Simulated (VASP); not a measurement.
# TaRu (Cmmm) in VASP: notebook

Runs on TaRu. Level: r2SCAN. Tasks: single point.

Program: VASP 6.6.1. These are calculated values, not measurements. Logs are shortened: lines on timing, memory, paths and dates and some standing lists are left out, and cuts for length are marked.

### 1 The cell of the first run

It takes space group Cmmm (No. 65, orthorhombic). Conventional cell: a = 3.308 Å, b = 4.683 Å, c = 4.495 Å, α = 90.00°, β = 90.00°, γ = 90.00°. Ta (site symmetry mmm) has 8 Ru at 2.79 to 3.25 Å and 6 Ta at 2.87 to 3.31 Å within 3.7 Å. Ru (site symmetry mmm) has 8 Ta at 2.79 to 3.25 Å and 6 Ru at 2.87 to 3.31 Å within 3.7 Å.

### 2 Single point, r2SCAN (strain +0.000 along x and y, +0.080 along z)

Input file POSCAR:

```
TaRu
1.0
    1.6541220000     -2.3416130000      0.0000000000
    1.6541220000      2.3416130000      0.0000000000
    0.0000000000      0.0000000000      4.4954168400
Ta Ru
1 1
Direct
    0.5000000000      0.5000000000      0.5000000000
    0.0000000000      0.0000000000      0.0000000000
```

Input file INCAR.step1:

```
  PREC = Accurate
  ENCUT = 520
  ISMEAR = 0
  SIGMA = 0.15
  LREAL = False
  LASPH = True
  NELM = 60
  NBANDS = 20
  GGA = PE
  ALGO = Normal
  EDIFF = 1E-4
  LWAVE = True
  LCHARG = False
```

Input file INCAR.step2:

```
  PREC = Accurate
  ENCUT = 520
  EDIFF = 1E-6
  ISMEAR = 0
  SIGMA = 0.15
  LREAL = False
  LASPH = True
  NELM = 60
  ALGO = Normal
  ISIF = 2
  LWAVE = False
  LCHARG = False
  METAGGA = R2SCAN
  LMIXTAU = True
  NBANDS = 20
  ISTART = 1
```

Input file KPOINTS:

```
regular mesh
0
Gamma
  18 18 12
```

Potentials or basis: VASP PAW PBE potentials, release 64 (Ta_pv, Ru_pv).

Run with:

```
> cat potpaw_PBE.64/Ta_pv/POTCAR potpaw_PBE.64/Ru_pv/POTCAR > POTCAR
> cp INCAR.step1 INCAR
> mpirun -np 1 vasp_std > vasp.out
> cp INCAR.step2 INCAR
> mpirun -np 1 vasp_std > vasp.out
```

OUTCAR:

```text
PREC = Accurate
   ENCUT = 520
   EDIFF = 1E-6
   ISMEAR = 0
   LREAL = False
   LASPH = True
   NELM = 60
   ISIF = 2
   METAGGA = R2SCAN
   ISTART = 1

 ion  position               nearest neighbor table
   1  0.500  0.500  0.500-   2 2.79   2 2.79   2 2.79   2 2.79   2 3.25   2 3.25   2 3.25   2 3.25

   2  0.000  0.000  0.000-   1 2.79   1 2.79   1 2.79   1 2.79   1 3.25   1 3.25   1 3.25   1 3.25

  LATTYP: Found a base centered orthorhombic cell.
 ALAT       =     3.3082440000
 B/A-ratio  =     1.4156229105
 C/A-ratio  =     1.3588528657

  Lattice vectors:

 A1 = (   1.6541220000,  -2.3416130000,   0.0000000000)
 A2 = (   1.6541220000,   2.3416130000,   0.0000000000)
 A3 = (   0.0000000000,   0.0000000000,   4.4954168400)

Analysis of symmetry for initial positions (statically):
=====================================================================
 Subroutine PRICEL returns:
 Original cell was already a primitive cell.

 Routine SETGRP: Setting up the symmetry group for a
 base centered orthorhombic supercell.

 Subroutine GETGRP returns: Found  8 space group operations
 (whereof  8 operations were pure point group operations)
 out of a pool of  8 trial point group operations.

The static configuration has the point symmetry D_2h.

Analysis of symmetry for dynamics (positions and initial velocities):
=====================================================================
 Subroutine PRICEL returns:
 Original cell was already a primitive cell.

 Routine SETGRP: Setting up the symmetry group for a
 base centered orthorhombic supercell.

 Subroutine GETGRP returns: Found  8 space group operations
 (whereof  8 operations were pure point group operations)
 out of a pool of  8 trial point group operations.

The dynamic configuration has the point symmetry D_2h.

 Subroutine INISYM returns: Found  8 space group operations
 (whereof  8 operations are pure point group operations),
 and found     1 'primitive' translations

----------------------------------------------------------------------------------------

                                     Primitive cell

  volume of cell :      34.8243

  direct lattice vectors                    reciprocal lattice vectors
     1.654122000 -2.341613000  0.000000000     0.302275165 -0.213528025  0.000000000
     1.654122000  2.341613000  0.000000000     0.302275165  0.213528025  0.000000000
     0.000000000  0.000000000  4.495416840     0.000000000  0.000000000  0.222448782

  length of vectors
     2.866927106  2.866927106  4.495416840     0.370087142  0.370087142  0.222448782

  position of ions in fractional coordinates (direct lattice)
     0.500000000  0.500000000  0.500000000
     0.000000000  0.000000000  0.000000000

  ion indices of the primitive-cell ions
   primitive index   ion index
                 1           1
                 2           2

----------------------------------------------------------------------------------------

 KPOINTS: regular mesh

Automatic generation of k-mesh.
 Grid dimensions read from file:
 generate k-points for:   18   18   12

 Generating k-lattice:

  Cartesian coordinates                     Fractional coordinates (reciprocal lattice)
     0.016793065 -0.011862668  0.000000000     0.055555556  0.000000000  0.000000000
     0.016793065  0.011862668  0.000000000     0.000000000  0.055555556  0.000000000
     0.000000000  0.000000000  0.018537398     0.000000000  0.000000000  0.083333333

  Length of vectors
     0.020560397  0.020560397  0.018537398

  Shift w.r.t. Gamma in fractional coordinates (k-lattice)
     0.000000000  0.000000000  0.000000000

 Subroutine IBZKPT returns following result:
 ===========================================

 Found    637 irreducible k-points:

 Following reciprocal coordinates:
            Coordinates               Weight
  0.000000  0.000000  0.000000      1.000000
  0.055556  0.000000  0.000000      4.000000
  0.111111  0.000000  0.000000      4.000000
  0.166667 -0.000000  0.000000      4.000000
  0.222222 -0.000000  0.000000      4.000000
  0.277778 -0.000000  0.000000      4.000000
[... 16 lines left out ...]
 -0.277778  0.055556  0.000000      4.000000
 -0.222222  0.055556  0.000000      4.000000
 [... further k-points ...]
   k-points           NKPTS =    637   k-points in BZ     NKDIM =    637   number of bands    NBANDS=     20
   number of dos      NEDOS =    301   number of ions     NIONS =      2
   total plane-waves  NPLWV =  20736
   dimension x,y,z NGX =    24 NGY =   24 NGZ =   36
   dimension x,y,z NGXF=    48 NGYF=   48 NGZF=   72
   ions per type =               1   1
   NGX,Y,Z   is equivalent  to a cutoff of  13.92, 13.92, 13.31 a.u.
   NGXF,Y,Z  is equivalent  to a cutoff of  27.83, 27.83, 26.63 a.u.
 SYSTEM =  unknown system
   PREC   = accura    normal or accurate (medium, high low for compatibility)
   ISTART =      1    job   : 0-new  1-cont  2-samecut
   ICHARG =      0    charge: 1-file 2-atom 10-const
   ISPIN  =      1    spin polarized calculation?
   LNONCOLLINEAR =      F non collinear calculations
   LSORBIT =      F    spin-orbit coupling
   LASPH  =      T    aspherical Exc in radial PAW
   ENCUT  =  520.0 eV  38.22 Ry    6.18 a.u.   5.33  5.33  8.36*2*pi/ulx,y,z
   NELM   =     60;   NELMIN=  2; NELMDL=  0     # of ELM steps
   EDIFF  = 0.1E-05   stopping-criterion for ELM
   LREAL  =      F    real-space projection
   EDIFFG = 0.1E-04   stopping-criterion for IOM
   NSW    =      0    number of steps for IOM
   IBRION =     -1    ionic relax: 0-MD 1-quasi-New 2-CG
   NFREE  =      0    steps in history (QN), initial steepest desc. (CG)
   ISIF   =      2    stress and relaxation
   ISYM   =      2    0-nonsym 1-usesym 2-fastsym
   POTIM  = 0.5000    time-step for ionic-motion
   TEBEG  =    0.0;   TEEND  =   0.0 temperature during run
   PSTRESS=    0.0 pullay stress
   NELECT =      25.0000    total number of electrons
   NUPDOWN=      -1.0000    fix difference up-down
   EMIN   =  10.00;   EMAX   =-10.00  energy-range for DOS
   EFERMI =   0.00;   METHOD = LEGACY
   ISMEAR =     0;   SIGMA  =   0.15  broadening in eV -4-tet -1-fermi 0-gaus
   EFERMI_NEDOS =   21; number of points for ismear=-14 and -15
   IALGO  =     38    algorithm
   IMIX   =      4    mixing-type and parameters
     AMIX     =   0.40;   BMIX     =  1.00
     AMIX_MAG =   1.60;   BMIX_MAG =  1.00
  volume/ion in A,a.u.               =      17.41       117.50
  Fermi-wavevector in a.u.,A,eV,Ry     =   1.465865  2.770083 29.235655  2.148760
  Thomas-Fermi vector in A             =   2.581671
   LORBIT       =      0    0 simple, 1 ext, 2 COOP (PROOUT), +10 PAW based schemes
   METAGGA = R2SCAN    functional components
   LHFCALC =     F    Hartree Fock is set to
   AEXX    =    0.0000 exact exchange contribution
   IVDW    =     0    specifies the selected vdW correction
   LEPSILON=     F    determine dielectric tensor
   LRPA    =     F    only Hartree local field effects (RPA)
 non-spin polarized calculation
 Gauss-broadening in eV      SIGMA  =   0.15
  energy-cutoff  :      520.00
  volume of cell :       34.82
 maximum number of plane-waves:       957
 NGX is ok and might be reduce to    24
   NGX = 11   NGY = 11   NGZ = 17

 number of electron      24.9999998 magnetization

 Free energy of the ion-electron system (eV)
  ---------------------------------------------------
  ext. energy  EPLUGINS =         0.00000000
  ---------------------------------------------------
  free energy    TOTEN  =       -74.03352546 eV

  energy without entropy =      -74.00274026  energy(sigma->0) =      -74.01813286

 E-fermi :   7.6368     XC(G=0): -13.8693

 val. band max:        7.6367378137   @ k =   0.4444  -0.0000   0.4167
 cond. band min:       7.6387939280   @ k =   0.1667   0.1667   0.5000
 fundamental gap:      0.0020561143
 Fermi energy:         7.6367890027

 k-point     1 :       0.0000    0.0000    0.0000
  band No.  band energies     occupation
      1     -36.4144      2.00000
      2     -36.2892      2.00000
      3     -36.1138      2.00000
      4     -28.2016      2.00000
      5     -27.7202      2.00000
      6     -27.5662      2.00000
[... 12 lines left out ...]
     19      16.4300      0.00000
     20      18.4635      0.00000

 k-point     2 :       0.0556    0.0000    0.0000
  band No.  band energies     occupation
      1     -36.4128      2.00000
      2     -36.2938      2.00000
      3     -36.1194      2.00000
      4     -28.1995      2.00000
      5     -27.7347      2.00000
      6     -27.5805      2.00000
[... 12 lines left out ...]
     19      16.4300      0.00000
     20      18.3941      0.00000

 k-point     3 :       0.1111    0.0000    0.0000
  band No.  band energies     occupation
      1     -36.4082      2.00000
      2     -36.3087      2.00000
      3     -36.1341      2.00000
      4     -28.1936      2.00000
      5     -27.7882      2.00000
      6     -27.6096      2.00000
[... 12 lines left out ...]
     19      16.4300      0.00000
     20      18.1527      0.00000

 k-point     4 :       0.1667   -0.0000    0.0000
  band No.  band energies     occupation
      1     -36.4011      2.00000
      2     -36.3358      2.00000
      3     -36.1522      2.00000
      4     -28.1845      2.00000
      5     -27.8904      2.00000
      6     -27.6322      2.00000
[... 12 lines left out ...]
     19      16.4300      0.00000
     20      17.7568      0.00000

 k-point     5 :       0.2222   -0.0000    0.0000
  band No.  band energies     occupation
      1     -36.3924      2.00000
      2     -36.3746      2.00000
      3     -36.1683      2.00000
      4     -28.1733      2.00000
      5     -28.0263      2.00000
      6     -27.6466      2.00000
[... 12 lines left out ...]
     19      16.4300      0.00000
     20      17.2463      0.00000
[... 353 lines left out ...]
      6     -27.6828      2.00000
[... 12 lines left out ...]
     19      16.4300      0.00000
     20      17.6832      0.00000

 k-point    22 :      -0.3333    0.0556    0.0000
  band No.  band energies     occupation
      1     -36.4584      2.00000
      2     -36.3760      2.00000
      3     -36.1955      2.00000
      4     -28.2893      2.00000
      5     -28.1459      2.00000
      6     -27.6751      2.00000
[... 12 lines left out ...]
     19      16.5552      0.00000
     20      17.1954      0.00000

 k-point    23 :      -0.2778    0.0556    0.0000
  band No.  band energies     occupation
      1     -36.4110      2.00000
      2     -36.3849      2.00000
      3     -36.1880      2.00000
      4     -28.1571      2.00000
      5     -28.1498      2.00000
      6     -27.6678      2.00000
[... 12 lines left out ...]
     19      16.4300      0.00000
     20      17.0645      0.00000

 k-point    24 :      -0.2222    0.0556    0.0000
  band No.  band energies     occupation
      1     -36.3940      2.00000
      2     -36.3648      2.00000
      3     -36.1766      2.00000
      4     -28.1692      2.00000
      5     -28.0018      2.00000
      6     -27.6609      2.00000
[... 12 lines left out ...]
     19      16.4300      0.00000
     20      17.5800      0.00000

 [... further k-points ...]

------------------------ aborting loop because EDIFF is reached ----------------------------------------

  FORCE on cell =-STRESS in cart. coord.  units (eV):
  Direction    XX          YY          ZZ          XY          YZ          ZX
  --------------------------------------------------------------------------------------
  -------------------------------------------------------------------------------------
  Total       -4.5471692     -2.9898138     -6.1315911      0.0000000      0.0000000      0.0000000
  in kB     -209.2035609   -137.5536436   -282.0987376      0.0000000      0.0000000      0.0000000
  external PRESSURE =    -209.6186474 kB  Pullay stress =       0.0000000 kB

 VOLUME and BASIS-vectors are now :
 -----------------------------------------------------------------------------
  energy-cutoff  :      520.00
  volume of cell :       34.82
      direct lattice vectors                 reciprocal lattice vectors
     1.654122000 -2.341613000  0.000000000     0.302275165 -0.213528025  0.000000000
     1.654122000  2.341613000  0.000000000     0.302275165  0.213528025  0.000000000
     0.000000000  0.000000000  4.495416840     0.000000000  0.000000000  0.222448782

 POSITION                                       TOTAL-FORCE (eV/Angst)
 -----------------------------------------------------------------------------------
      1.65412      0.00000      2.24771         0.000000      0.000000      0.000000
      0.00000      0.00000      0.00000         0.000000      0.000000      0.000000
 -----------------------------------------------------------------------------------
    total drift:                                0.000000      0.000000      0.000000

  FREE ENERGIE OF THE ION-ELECTRON SYSTEM (eV)
  ---------------------------------------------------
  free  energy   TOTEN  =       -74.0335254623 eV

  energy  without entropy=      -74.0027402647  energy(sigma->0) =      -74.01813286
```

Run time: 16 min. Hardware: 1 thread of AMD EPYC 9R45 (Zen 5), shared host; peak memory 0.5 GiB.

Results:

```
Free energy            : -74.0335 eV
Pressure               : -21.0 GPa
Band gap on the k mesh : zero (an odd number of electrons rules out a gap without spin polarisation)
```

Caveat: the cell differs from its parent crystal (strain +0.000 along x and y, +0.080 along z); the cell stands under tension; the PAW data sets were made with another functional, which shifts forces and pressure a little; spin-orbit coupling is left out, which moves the levels of the heavy elements.

### 3 Single point, r2SCAN (strain -0.080 along x and y, +0.000 along z)

Input file POSCAR:

```
TaRu
1.0
    1.5217922400     -2.1542839600      0.0000000000
    1.5217922400      2.1542839600      0.0000000000
    0.0000000000      0.0000000000      4.1624230000
Ta Ru
1 1
Direct
    0.5000000000      0.5000000000      0.5000000000
    0.0000000000      0.0000000000      0.0000000000
```

Input file INCAR.step1:

```
SYSTEM = TaRu
ALGO = Normal
EDIFF = 1E-4
ENCUT = 520
GGA = PE
ISMEAR = 0
LASPH = .TRUE.
LCHARG = .FALSE.
LREAL = .FALSE.
LWAVE = .TRUE.
NBANDS = 20
NELM = 100
PREC = Accurate
SIGMA = 0.15
```

Input file INCAR.step2:

```
SYSTEM = TaRu
ALGO = Normal
EDIFF = 1E-7
ENCUT = 520
ISIF = 2
ISMEAR = 0
ISTART = 1
LASPH = .TRUE.
LCHARG = .FALSE.
LMIXTAU = .TRUE.
LREAL = .FALSE.
LWAVE = .FALSE.
METAGGA = R2SCAN
NBANDS = 20
NELM = 100
PREC = Accurate
SIGMA = 0.15
```

Input file KPOINTS:

```
k-points
0
G
  18 18 12
  0 0 0
```

Potentials or basis: VASP PAW PBE potentials, release 64 (Ta_pv, Ru_pv).

Run with:

```
> cat potpaw_PBE.64/Ta_pv/POTCAR potpaw_PBE.64/Ru_pv/POTCAR > POTCAR
> cp INCAR.step1 INCAR
> mpirun -np 1 vasp_std > vasp.out
> cp INCAR.step2 INCAR
> mpirun -np 1 vasp_std > vasp.out
```

OUTCAR:

```text
SYSTEM = TaRu
   EDIFF = 1E-7
   ENCUT = 520
   ISIF = 2
   ISMEAR = 0
   ISTART = 1
   LASPH = .TRUE.
   LREAL = .FALSE.
   METAGGA = R2SCAN
   NELM = 100
   PREC = Accurate

 ion  position               nearest neighbor table
   1  0.500  0.500  0.500-   2 2.58   2 2.58   2 2.58   2 2.58   2 3.00   2 3.00   2 3.00   2 3.00

   2  0.000  0.000  0.000-   1 2.58   1 2.58   1 2.58   1 2.58   1 3.00   1 3.00   1 3.00   1 3.00

  LATTYP: Found a base centered orthorhombic cell.
 ALAT       =     3.0435844800
 B/A-ratio  =     1.4156229105
 C/A-ratio  =     1.3676055412

  Lattice vectors:

 A1 = (   1.5217922400,  -2.1542839600,   0.0000000000)
 A2 = (   1.5217922400,   2.1542839600,   0.0000000000)
 A3 = (   0.0000000000,   0.0000000000,   4.1624230000)

Analysis of symmetry for initial positions (statically):
=====================================================================
 Subroutine PRICEL returns:
 Original cell was already a primitive cell.

 Routine SETGRP: Setting up the symmetry group for a
 base centered orthorhombic supercell.

 Subroutine GETGRP returns: Found  8 space group operations
 (whereof  8 operations were pure point group operations)
 out of a pool of  8 trial point group operations.

[... 159 lines left out ...]

  energy without entropy =      -73.65398253  energy(sigma->0) =      -73.66435600

 E-fermi :  10.8066     XC(G=0): -15.4350

 val. band max:       10.8050796674   @ k =   0.1111   0.0000   0.1667
 cond. band min:      10.8086015936   @ k =   0.0556   0.0556   0.3333
 fundamental gap:      0.0035219262
 Fermi energy:        10.8066247700

 k-point     1 :       0.0000    0.0000    0.0000
  band No.  band energies     occupation
      1     -33.7581      2.00000
      2     -33.3541      2.00000
      3     -33.0358      2.00000
      4     -24.6690      2.00000
      5     -23.8010      2.00000
      6     -23.4796      2.00000
[... 541 lines left out ...]
     19      20.5046      0.00000
     20      22.7097      0.00000

 [... further k-points ...]

------------------------ aborting loop because EDIFF is reached ----------------------------------------

  FORCE on cell =-STRESS in cart. coord.  units (eV):
  Direction    XX          YY          ZZ          XY          YZ          ZX
  --------------------------------------------------------------------------------------
  -------------------------------------------------------------------------------------
  Total        8.5113266      9.8654390      7.4722932     -0.0000000      0.0000000      0.0000000
  in kB      499.6585430    579.1518854    438.6619531     -0.0000000      0.0000000      0.0000000
  external PRESSURE =     505.8241272 kB  Pullay stress =       0.0000000 kB

 VOLUME and BASIS-vectors are now :
 -----------------------------------------------------------------------------
  energy-cutoff  :      520.00
  volume of cell :       27.29
      direct lattice vectors                 reciprocal lattice vectors
     1.521792240 -2.154283960  0.000000000     0.328559962 -0.232095680  0.000000000
     1.521792240  2.154283960  0.000000000     0.328559962  0.232095680  0.000000000
     0.000000000  0.000000000  4.162423000     0.000000000  0.000000000  0.240244684

 POSITION                                       TOTAL-FORCE (eV/Angst)
 -----------------------------------------------------------------------------------
      1.52179      0.00000      2.08121        -0.000000      0.000000      0.000000
      0.00000      0.00000      0.00000         0.000000      0.000000      0.000000
 -----------------------------------------------------------------------------------
    total drift:                                0.000000      0.000000      0.000000

  FREE ENERGIE OF THE ION-ELECTRON SYSTEM (eV)
  ---------------------------------------------------
  free  energy   TOTEN  =       -73.6747294791 eV

  energy  without entropy=      -73.6539825287  energy(sigma->0) =      -73.66435600
```

Run time: 9.3 min. Hardware: 1 thread of AMD EPYC 9R45 (Zen 5), shared host; peak memory 0.4 GiB.

What came out:

* Free energy: -73.6747 eV
* Pressure: 50.6 GPa
* Band gap on the k mesh: zero (an odd number of electrons rules out a gap without spin polarisation)

Stress tensor (GPa, compression positive):
```
49.97  0.00  0.00
 0.00 57.92  0.00
 0.00  0.00 43.87
```

Levels at points of the mesh, in eV from the Fermi level:
| k point | band 10 | band 11 | band 12 | band 13 | band 14 | band 15 |
| --- | --- | --- | --- | --- | --- | --- |
| (0.00, 0.00, 0.00) | -2.70 | -2.00 | -1.03 | -0.12 | 0.56 | 2.17 |
| (0.50, 0.00, 0.00) | -2.98 | -2.91 | -1.82 | -0.74 | 0.45 | 3.92 |
| (0.50, 0.50, 0.00) | -4.84 | 1.44 | 1.73 | 2.01 | 3.29 | 5.31 |
| (0.00, 0.00, 0.50) | -2.71 | -1.94 | -1.07 | -0.79 | -0.79 | -0.26 |
| (0.50, 0.00, 0.50) | -4.01 | 0.13 | 0.47 | 1.22 | 2.16 | 3.22 |
| (0.50, 0.50, 0.50) | -3.78 | -2.61 | -1.44 | 0.36 | 2.00 | 2.04 |

Caveat: the cell differs from its parent crystal (strain -0.080 along x and y, +0.000 along z); the cell stands under pressure; an empty level that is flat over the whole mesh marks a ghost state of the potentials, not a band; the PAW data sets were made with another functional, which shifts forces and pressure a little; spin-orbit coupling is left out, which moves the levels of the heavy elements.

(Continued in part 2 of 2.)
